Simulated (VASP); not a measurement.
# SiC2N4 (Pn-3m) in VASP: a series of runs, part 2 of 2

VASP 6.6.1.

## 4. Single point, PBEsol (22.46 Å³/atom)

This run uses another cell than the first one, of 22.46 Å³/atom.

Contents of INCAR:

```
SYSTEM = SiC2N4
  PREC = Accurate
  ENCUT = 520
  EDIFF = 1E-6
  ISMEAR = 0
  SIGMA = 0.02
  LREAL = .FALSE.
  LASPH = .TRUE.
  NELM = 100
  ALGO = Normal
  ISIF = 2
  LWAVE = .FALSE.
  LCHARG = .FALSE.
  GGA = PS
  NBANDS = 45
```

Contents of KPOINTS:

```
regular mesh
0
G
  4 4 4
  0 0 0
```

Contents of POSCAR:

```
SiC2N4
1.0
    6.7998350661      0.0000000000      0.0000000000
    0.0000000000      6.7998350661      0.0000000000
    0.0000000000      0.0000000000      6.7998350661
Si C N
2 4 8
Direct
    0.5000000000      0.5000000000      0.5000000000
    0.0000000000      0.0000000000      0.0000000000
    0.7500000000      0.2500000000      0.2500000000
    0.2500000000      0.2500000000      0.7500000000
    0.7500000000      0.7500000000      0.7500000000
    0.2500000000      0.7500000000      0.2500000000
    0.1463085656      0.8536914344      0.1463085656
    0.6463085656      0.6463085656      0.6463085656
    0.8536914344      0.8536914344      0.8536914344
    0.3536914344      0.6463085656      0.3536914344
    0.3536914344      0.3536914344      0.6463085656
    0.6463085656      0.3536914344      0.3536914344
    0.1463085656      0.1463085656      0.8536914344
    0.8536914344      0.1463085656      0.1463085656
```

Potentials or basis: VASP PAW PBE potentials, release 64 (Si, C, N).

Command:

```bash
$ cat potpaw_PBE.64/Si/POTCAR potpaw_PBE.64/C/POTCAR potpaw_PBE.64/N/POTCAR > POTCAR
$ mpirun -np 1 vasp_std > vasp.out
```

OUTCAR:

```text
SYSTEM = SiC2N4
   PREC = Accurate
   ENCUT = 520
   EDIFF = 1E-6
   ISMEAR = 0
   LREAL = .FALSE.
   LASPH = .TRUE.
   NELM = 100
   ISIF = 2
   GGA = PS

 ion  position               nearest neighbor table
   1  0.500  0.500  0.500-   8 1.72  10 1.72  11 1.72  12 1.72
   2  0.000  0.000  0.000-   7 1.72   9 1.72  13 1.72  14 1.72
   3  0.750  0.250  0.250-  12 1.22  14 1.22
   4  0.250  0.250  0.750-  11 1.22  13 1.22
   5  0.750  0.750  0.750-   8 1.22   9 1.22
   6  0.250  0.750  0.250-   7 1.22  10 1.22
   7  0.146  0.854  0.146-   6 1.22   2 1.72
   8  0.646  0.646  0.646-   5 1.22   1 1.72
   9  0.854  0.854  0.854-   5 1.22   2 1.72
  10  0.354  0.646  0.354-   6 1.22   1 1.72
  11  0.354  0.354  0.646-   4 1.22   1 1.72
  12  0.646  0.354  0.354-   3 1.22   1 1.72
  13  0.146  0.146  0.854-   4 1.22   2 1.72
  14  0.854  0.146  0.146-   3 1.22   2 1.72

  LATTYP: Found a simple cubic cell.
 ALAT       =     6.7998350661

  Lattice vectors:

 A1 = (   6.7998350661,   0.0000000000,   0.0000000000)
 A2 = (   0.0000000000,   6.7998350661,   0.0000000000)
 A3 = (   0.0000000000,   0.0000000000,   6.7998350661)

Analysis of symmetry for initial positions (statically):
=====================================================================
 Subroutine PRICEL returns:
 Original cell was already a primitive cell.

 Routine SETGRP: Setting up the symmetry group for a
 simple cubic supercell.

 Subroutine GETGRP returns: Found 48 space group operations
 (whereof 24 operations were pure point group operations)
 out of a pool of 48 trial point group operations.

The static configuration has the point symmetry T_d .
 The point group associated with its full space group is O_h .

Analysis of symmetry for dynamics (positions and initial velocities):
=====================================================================
 Subroutine PRICEL returns:
[... 152 lines left out ...]
  energy-cutoff  :      520.00
  volume of cell :      314.41
 maximum number of plane-waves:      8480
 NGX is ok and might be reduce to    54
   NGX = 25   NGY = 25   NGZ = 25

 number of electron      64.0000010 magnetization

 Free energy of the ion-electron system (eV)
  ---------------------------------------------------
  ext. energy  EPLUGINS =         0.00000000
  ---------------------------------------------------
  free energy    TOTEN  =      -121.44756556 eV

  energy without entropy =     -121.44756556  energy(sigma->0) =     -121.44756556

 E-fermi :  -1.9038     XC(G=0):  -6.1757

 val. band max:       -2.0352390257   @ k =   0.0000   0.0000   0.0000
 cond. band min:       2.0742871858   @ k =   0.2500   0.2500   0.2500
 fundamental gap:      4.1095262115
 Fermi energy:        -1.9037813637

 k-point     1 :       0.0000    0.0000    0.0000
  band No.  band energies     occupation
      1     -20.0635      2.00000
      2     -19.7079      2.00000
      3     -19.7079      2.00000
      4     -19.7079      2.00000
      5     -18.6211      2.00000
      6     -17.9327      2.00000
[... 459 lines left out ...]
     43       5.2406      0.00000
     44       5.2406      0.00000
 [bands above 44 left out]

------------------------ aborting loop because EDIFF is reached ----------------------------------------

  FORCE on cell =-STRESS in cart. coord.  units (eV):
  Direction    XX          YY          ZZ          XY          YZ          ZX
  --------------------------------------------------------------------------------------
  -------------------------------------------------------------------------------------
  Total      -10.6518414    -10.6518414    -10.6518414      0.0000000      0.0000000     -0.0000000
  in kB      -54.2800371    -54.2800371    -54.2800371      0.0000000      0.0000000     -0.0000000
  external PRESSURE =     -54.2800371 kB  Pullay stress =       0.0000000 kB

 VOLUME and BASIS-vectors are now :
 -----------------------------------------------------------------------------
  energy-cutoff  :      520.00
  volume of cell :      314.41
      direct lattice vectors                 reciprocal lattice vectors
     6.799835066  0.000000000  0.000000000     0.147062391  0.000000000  0.000000000
     0.000000000  6.799835066  0.000000000     0.000000000  0.147062391  0.000000000
     0.000000000  0.000000000  6.799835066     0.000000000  0.000000000  0.147062391

 POSITION                                       TOTAL-FORCE (eV/Angst)
 -----------------------------------------------------------------------------------
      3.39992      3.39992      3.39992        -0.000000     -0.000000      0.000000
      0.00000      0.00000      0.00000         0.000000      0.000000      0.000000
      5.09988      1.69996      1.69996         0.000000     -0.000000      0.000000
      1.69996      1.69996      5.09988         0.000000     -0.000000      0.000000
      5.09988      5.09988      5.09988         0.000000      0.000000      0.000000
      1.69996      5.09988      1.69996        -0.000000     -0.000000      0.000000
      0.99487      5.80496      0.99487        -0.064485      0.064485     -0.064485
      4.39479      4.39479      4.39479        -0.064485     -0.064485     -0.064485
      5.80496      5.80496      5.80496         0.064485      0.064485      0.064485
      2.40504      4.39479      2.40504         0.064485     -0.064485      0.064485
      2.40504      2.40504      4.39479         0.064485      0.064485     -0.064485
      4.39479      2.40504      2.40504        -0.064485      0.064485      0.064485
      0.99487      0.99487      5.80496        -0.064485     -0.064485      0.064485
      5.80496      0.99487      0.99487         0.064485     -0.064485     -0.064485
 -----------------------------------------------------------------------------------
    total drift:                                0.000000     -0.000000      0.000000

  FREE ENERGIE OF THE ION-ELECTRON SYSTEM (eV)
  ---------------------------------------------------
  free  energy   TOTEN  =      -121.4475655631 eV

  energy  without entropy=     -121.4475655631  energy(sigma->0) =     -121.44756556
```

Wall time 1.9 min (1 thread of Intel Xeon Platinum 8559C (Emerald Rapids), shared host); peak memory 0.45 GiB.

What came out:

```
Free energy            : -121.4476 eV
Pressure               : -5.4 GPa
Largest force          : 0.112 eV/Å
Band gap on the k mesh : 4.11 eV (least direct gap 4.12 eV)
```

Forces in eV/Å, atoms in the order of the input:
```
Si   0.000  0.000  0.000
Si   0.000  0.000  0.000
C    0.000  0.000  0.000
C    0.000  0.000  0.000
C    0.000  0.000  0.000
C    0.000  0.000  0.000
N   -0.064  0.064 -0.064
N   -0.064 -0.064 -0.064
N    0.064  0.064  0.064
N    0.064 -0.064  0.064
N    0.064  0.064 -0.064
N   -0.064  0.064  0.064
N   -0.064 -0.064  0.064
N    0.064 -0.064 -0.064
```

Caveat: the cell stands under tension; the PAW data sets were made with another functional, which shifts forces and pressure a little. A k mesh can miss the band edges.

## 5. The runs side by side

```csv
task,cell,gap on the mesh (eV),pressure (GPa),largest force (eV/Å)
relaxation of the atoms,"atoms relaxed from a = 6.463 Å, 14 atoms, atomic positions A",4.40,12.2,-
single point,"a = 6.735 Å, 14 atoms, atomic positions B",4.17,-2.9,0.12
single point,"a = 6.800 Å, 14 atoms, atomic positions C",4.11,-5.4,0.11
```

Alike in all rows: level PBEsol; potentials or basis VASP PAW PBE potentials, release 64 (Si, C, N); no spin polarisation; k mesh 4 × 4 × 4; cutoff (eV) 520; smearing gaussian 0.02 eV.

Caveats: the PAW data sets were made with another functional, which shifts forces and pressure a little; the cell stands under tension (at least some runs).

Total energies depend on the potentials used, so only differences within one code and one set of settings carry meaning.
